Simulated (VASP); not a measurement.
# YSb (Fm-3m) in VASP: single point with PBEsol

Aim: the single point of YSb with PBEsol.

All numbers are computed with VASP 6.6.1; they aren't measurements. Logs are shortened: lines on timing, memory, paths and dates and some standing lists are left out, and cuts for length are marked.

## (1) The cell of the first run

It takes space group Fm-3m (No. 225, cubic). Conventional cell: a = 6.190 Å, b = 6.190 Å, c = 6.190 Å, α = 90.00°, β = 90.00°, γ = 90.00°. Y (site symmetry m-3m) has 6 Sb at 3.10 Å within 4.1 Å. Within 4.1 Å of Sb (site symmetry m-3m) lie 6 Y at 3.10 Å.

## (2) Single point, PBEsol

INCAR

```
PREC = Accurate
ENCUT = 520
EDIFF = 1E-7
ISMEAR = 1
SIGMA = 0.1
LREAL = False
LASPH = True
NELM = 80
ALGO = Normal
ISIF = 2
LWAVE = False
LCHARG = False
GGA = PS
NBANDS = 15
```

KPOINTS

```
regular mesh
0
Gamma
  7 7 7
```

POSCAR

```
YSb
1.0
    0.0000000000      3.0950000000      3.0950000000
    3.0950000000      0.0000000000      3.0950000000
    3.0950000000      3.0950000000      0.0000000000
Y Sb
1 1
Direct
    0.5000000000      0.5000000000      0.5000000000
    0.0000000000      0.0000000000      0.0000000000
```

Potentials or basis: VASP PAW PBE potentials, release 64 (Y_sv, Sb).

Command:

```console
cat potpaw_PBE.64/Y_sv/POTCAR potpaw_PBE.64/Sb/POTCAR > POTCAR
mpirun -np 1 vasp_std > vasp.out
```

OUTCAR:

```text
PREC = Accurate
   ENCUT = 520
   EDIFF = 1E-7
   ISMEAR = 1
   LREAL = False
   LASPH = True
   NELM = 80
   ISIF = 2
   GGA = PS

 ion  position               nearest neighbor table
   1  0.500  0.500  0.500-   2 3.10   2 3.10   2 3.10   2 3.10   2 3.10   2 3.10
   2  0.000  0.000  0.000-   1 3.10   1 3.10   1 3.10   1 3.10   1 3.10   1 3.10

  LATTYP: Found a face centered cubic cell.
 ALAT       =     6.1900000000

  Lattice vectors:

 A1 = (   0.0000000000,   3.0950000000,   3.0950000000)
 A2 = (   3.0950000000,   0.0000000000,   3.0950000000)
 A3 = (   3.0950000000,   3.0950000000,   0.0000000000)

Analysis of symmetry for initial positions (statically):
=====================================================================
 Subroutine PRICEL returns:
 Original cell was already a primitive cell.

 Routine SETGRP: Setting up the symmetry group for a
 face centered cubic supercell.

 Subroutine GETGRP returns: Found 48 space group operations
 (whereof 48 operations were pure point group operations)
 out of a pool of 48 trial point group operations.

The static configuration has the point symmetry O_h .

Analysis of symmetry for dynamics (positions and initial velocities):
=====================================================================
 Subroutine PRICEL returns:
 Original cell was already a primitive cell.

 Routine SETGRP: Setting up the symmetry group for a
 face centered cubic supercell.

 Subroutine GETGRP returns: Found 48 space group operations
 (whereof 48 operations were pure point group operations)
 out of a pool of 48 trial point group operations.

The dynamic configuration has the point symmetry O_h .

 Subroutine INISYM returns: Found 48 space group operations
 (whereof 48 operations are pure point group operations),
 and found     1 'primitive' translations

----------------------------------------------------------------------------------------

                                     Primitive cell

  volume of cell :      59.2942

  direct lattice vectors                    reciprocal lattice vectors
     0.000000000  3.095000000  3.095000000    -0.161550889  0.161550889  0.161550889
     3.095000000  0.000000000  3.095000000     0.161550889 -0.161550889  0.161550889
     3.095000000  3.095000000  0.000000000     0.161550889  0.161550889 -0.161550889

  length of vectors
     4.376990976  4.376990976  4.376990976     0.279814347  0.279814347  0.279814347

  position of ions in fractional coordinates (direct lattice)
     0.500000000  0.500000000  0.500000000
     0.000000000  0.000000000  0.000000000

  ion indices of the primitive-cell ions
   primitive index   ion index
                 1           1
                 2           2

----------------------------------------------------------------------------------------

 KPOINTS: regular mesh

Automatic generation of k-mesh.
 Grid dimensions read from file:
 generate k-points for:    7    7    7

 Generating k-lattice:

  Cartesian coordinates                     Fractional coordinates (reciprocal lattice)
    -0.023078698  0.023078698  0.023078698     0.142857143  0.000000000  0.000000000
     0.023078698 -0.023078698  0.023078698     0.000000000  0.142857143  0.000000000
     0.023078698  0.023078698 -0.023078698     0.000000000  0.000000000  0.142857143

  Length of vectors
     0.039973478  0.039973478  0.039973478

  Shift w.r.t. Gamma in fractional coordinates (k-lattice)
     0.000000000  0.000000000  0.000000000

 Subroutine IBZKPT returns following result:
 ===========================================

 Found     20 irreducible k-points:

 Following reciprocal coordinates:
            Coordinates               Weight
  0.000000  0.000000  0.000000      1.000000
  0.142857  0.000000  0.000000      8.000000
  0.285714  0.000000  0.000000      8.000000
  0.428571  0.000000  0.000000      8.000000
  0.142857  0.142857  0.000000      6.000000
  0.285714  0.142857  0.000000     24.000000
[... 12 lines left out ...]
 -0.428571  0.428571  0.142857     24.000000
 -0.285714  0.428571  0.142857     24.000000
   k-points           NKPTS =     20   k-points in BZ     NKDIM =     20   number of bands    NBANDS=     15
   number of dos      NEDOS =    301   number of ions     NIONS =      2
   total plane-waves  NPLWV =  46656
   dimension x,y,z NGX =    36 NGY =   36 NGZ =   36
   dimension x,y,z NGXF=    72 NGYF=   72 NGZF=   72
   ions per type =               1   1
   NGX,Y,Z   is equivalent  to a cutoff of  13.67, 13.67, 13.67 a.u.
   NGXF,Y,Z  is equivalent  to a cutoff of  27.35, 27.35, 27.35 a.u.
 SYSTEM =  unknown system
   PREC   = accura    normal or accurate (medium, high low for compatibility)
   ISTART =      0    job   : 0-new  1-cont  2-samecut
   ICHARG =      2    charge: 1-file 2-atom 10-const
   ISPIN  =      1    spin polarized calculation?
   LNONCOLLINEAR =      F non collinear calculations
   LSORBIT =      F    spin-orbit coupling
   LASPH  =      T    aspherical Exc in radial PAW
   ENCUT  =  520.0 eV  38.22 Ry    6.18 a.u.   8.14  8.14  8.14*2*pi/ulx,y,z
   NELM   =     80;   NELMIN=  2; NELMDL= -5     # of ELM steps
   EDIFF  = 0.1E-06   stopping-criterion for ELM
   LREAL  =      F    real-space projection
   EDIFFG = 0.1E-05   stopping-criterion for IOM
   NSW    =      0    number of steps for IOM
   IBRION =     -1    ionic relax: 0-MD 1-quasi-New 2-CG
   NFREE  =      0    steps in history (QN), initial steepest desc. (CG)
   ISIF   =      2    stress and relaxation
   ISYM   =      2    0-nonsym 1-usesym 2-fastsym
   POTIM  = 0.5000    time-step for ionic-motion
   TEBEG  =    0.0;   TEEND  =   0.0 temperature during run
   PSTRESS=    0.0 pullay stress
   NELECT =      16.0000    total number of electrons
   NUPDOWN=      -1.0000    fix difference up-down
   EMIN   =  10.00;   EMAX   =-10.00  energy-range for DOS
   EFERMI =   0.00;   METHOD = LEGACY
   ISMEAR =     1;   SIGMA  =   0.10  broadening in eV -4-tet -1-fermi 0-gaus
   EFERMI_NEDOS =   21; number of points for ismear=-14 and -15
   IALGO  =     38    algorithm
   IMIX   =      4    mixing-type and parameters
     AMIX     =   0.40;   BMIX     =  1.00
     AMIX_MAG =   1.60;   BMIX_MAG =  1.00
  volume/ion in A,a.u.               =      29.65       200.07
  Fermi-wavevector in a.u.,A,eV,Ry     =   1.057899  1.999139 15.226962  1.119150
  Thomas-Fermi vector in A             =   2.193189
   LORBIT       =      0    0 simple, 1 ext, 2 COOP (PROOUT), +10 PAW based schemes
   GGA     = PS    functional components
   LHFCALC =     F    Hartree Fock is set to
   AEXX    =    0.0000 exact exchange contribution
   IVDW    =     0    specifies the selected vdW correction
   LEPSILON=     F    determine dielectric tensor
   LRPA    =     F    only Hartree local field effects (RPA)
 non-spin polarized calculation
 Methfessel and Paxton  Order N= 1 SIGMA  =   0.10
  energy-cutoff  :      520.00
  volume of cell :       59.29
 maximum number of plane-waves:      1639
 NGX is ok and might be reduce to    36
   NGX = 17   NGY = 17   NGZ = 17

 number of electron      15.9999999 magnetization

 Free energy of the ion-electron system (eV)
  ---------------------------------------------------
  ext. energy  EPLUGINS =         0.00000000
  ---------------------------------------------------
  free energy    TOTEN  =       -13.76265904 eV

  energy without entropy =      -13.76224858  energy(sigma->0) =      -13.76252222

 E-fermi :   4.9026     XC(G=0):  -9.7901

 val. band max:        4.8725045250   @ k =   0.1429   0.1429   0.0000
 cond. band min:       4.9917604429   @ k =   0.2857   0.2857   0.0000
 fundamental gap:      0.1192559179
 Fermi energy:         4.9025944095

 k-point     1 :       0.0000    0.0000    0.0000
  band No.  band energies     occupation
      1     -37.8068      2.00000
      2     -17.7876      2.00000
      3     -17.7876      2.00000
      4     -17.7876      2.00000
      5      -4.8570      2.00000
      6       5.7470     -0.00000
      7       5.7470     -0.00000
      8       5.7470     -0.00000
      9       6.0622     -0.00000
     10       6.0622     -0.00000
     11       6.0622     -0.00000
     12       6.6827     -0.00000
     13       6.6827     -0.00000
     14       8.8516      0.00000
     15      11.4790      0.00000

 k-point     2 :       0.1429    0.0000    0.0000
  band No.  band energies     occupation
      1     -37.8059      2.00000
      2     -17.8072      2.00000
      3     -17.7885      2.00000
      4     -17.7885      2.00000
      5      -4.6454      2.00000
      6       4.0986      2.00000
      7       4.7080      2.01896
      8       4.7080      2.01897
      9       6.3722     -0.00000
     10       6.3722     -0.00000
     11       6.5755     -0.00000
     12       7.9649      0.00000
     13       7.9649      0.00000
     14      10.0649      0.00000
     15      12.0426      0.00000

 k-point     3 :       0.2857    0.0000    0.0000
  band No.  band energies     occupation
      1     -37.8038      2.00000
      2     -17.8505      2.00000
      3     -17.7904      2.00000
      4     -17.7904      2.00000
      5      -4.0881      2.00000
      6       2.2345      2.00000
      7       3.7689      2.00000
      8       3.7689      2.00000
      9       6.8938     -0.00000
     10       6.9932      0.00000
     11       6.9932      0.00000
     12       9.7803      0.00000
     13       9.7803      0.00000
     14      10.5259      0.00000
     15      13.0983      0.00000
[... 271 lines left out ...]
 k-point    19 :      -0.4286    0.4286    0.1429
  band No.  band energies     occupation
      1     -37.8002      2.00000
      2     -17.8605      2.00000
      3     -17.8284      2.00000
      4     -17.8174      2.00000
      5      -3.5793      2.00000
      6       2.0807      2.00000
      7       3.1948      2.00000
      8       3.3498      2.00000
      9       6.0639     -0.00000
     10       7.7414      0.00000
     11       8.1360      0.00000
     12       8.5507      0.00000
     13       9.1226      0.00000
     14      10.4381      0.00000
     15      13.5110      0.00000

 k-point    20 :      -0.2857    0.4286    0.1429
  band No.  band energies     occupation
      1     -37.8001      2.00000
      2     -17.8487      2.00000
      3     -17.8463      2.00000
      4     -17.8144      2.00000
      5      -3.4710      2.00000
      6       2.2321      2.00000
      7       2.4766      2.00000
      8       3.2095      2.00000
      9       6.7637     -0.00000
     10       7.6483      0.00000
     11       8.1163      0.00000
     12       8.5371      0.00000
     13       9.0734      0.00000
     14      11.6877      0.00000
     15      13.2951      0.00000

------------------------ aborting loop because EDIFF is reached ----------------------------------------

  FORCE on cell =-STRESS in cart. coord.  units (eV):
  Direction    XX          YY          ZZ          XY          YZ          ZX
  --------------------------------------------------------------------------------------
  -------------------------------------------------------------------------------------
  Total       -0.7482244     -0.7482244     -0.7482244     -0.0000000      0.0000000      0.0000000
  in kB      -20.2176414    -20.2176414    -20.2176414     -0.0000000      0.0000000      0.0000000
  external PRESSURE =     -20.2176414 kB  Pullay stress =       0.0000000 kB

 VOLUME and BASIS-vectors are now :
 -----------------------------------------------------------------------------
  energy-cutoff  :      520.00
  volume of cell :       59.29
      direct lattice vectors                 reciprocal lattice vectors
     0.000000000  3.095000000  3.095000000    -0.161550889  0.161550889  0.161550889
     3.095000000  0.000000000  3.095000000     0.161550889 -0.161550889  0.161550889
     3.095000000  3.095000000  0.000000000     0.161550889  0.161550889 -0.161550889

 POSITION                                       TOTAL-FORCE (eV/Angst)
 -----------------------------------------------------------------------------------
      3.09500      3.09500      3.09500         0.000000      0.000000     -0.000000
      0.00000      0.00000      0.00000        -0.000000     -0.000000      0.000000
 -----------------------------------------------------------------------------------
    total drift:                                0.000000      0.000000      0.000000

  FREE ENERGIE OF THE ION-ELECTRON SYSTEM (eV)
  ---------------------------------------------------
  free  energy   TOTEN  =       -13.7626590407 eV

  energy  without entropy=      -13.7622485788  energy(sigma->0) =      -13.76252222
```

Run time: 24 s. Hardware: 1 thread of Intel Xeon Platinum 8259CL at 2.50GHz (Skylake/Cascade Lake), shared host; peak memory 0.22 GiB.

What came out:

```
Free energy            : -13.7627 eV
Pressure               : -2.0 GPa
Band gap on the k mesh : zero (bands 8 and 9 overlap by 1.17 eV)
```

Caveat: the PAW data sets were made with another functional, which shifts forces and pressure a little; spin-orbit coupling is left out, which moves the levels of the heavy elements.
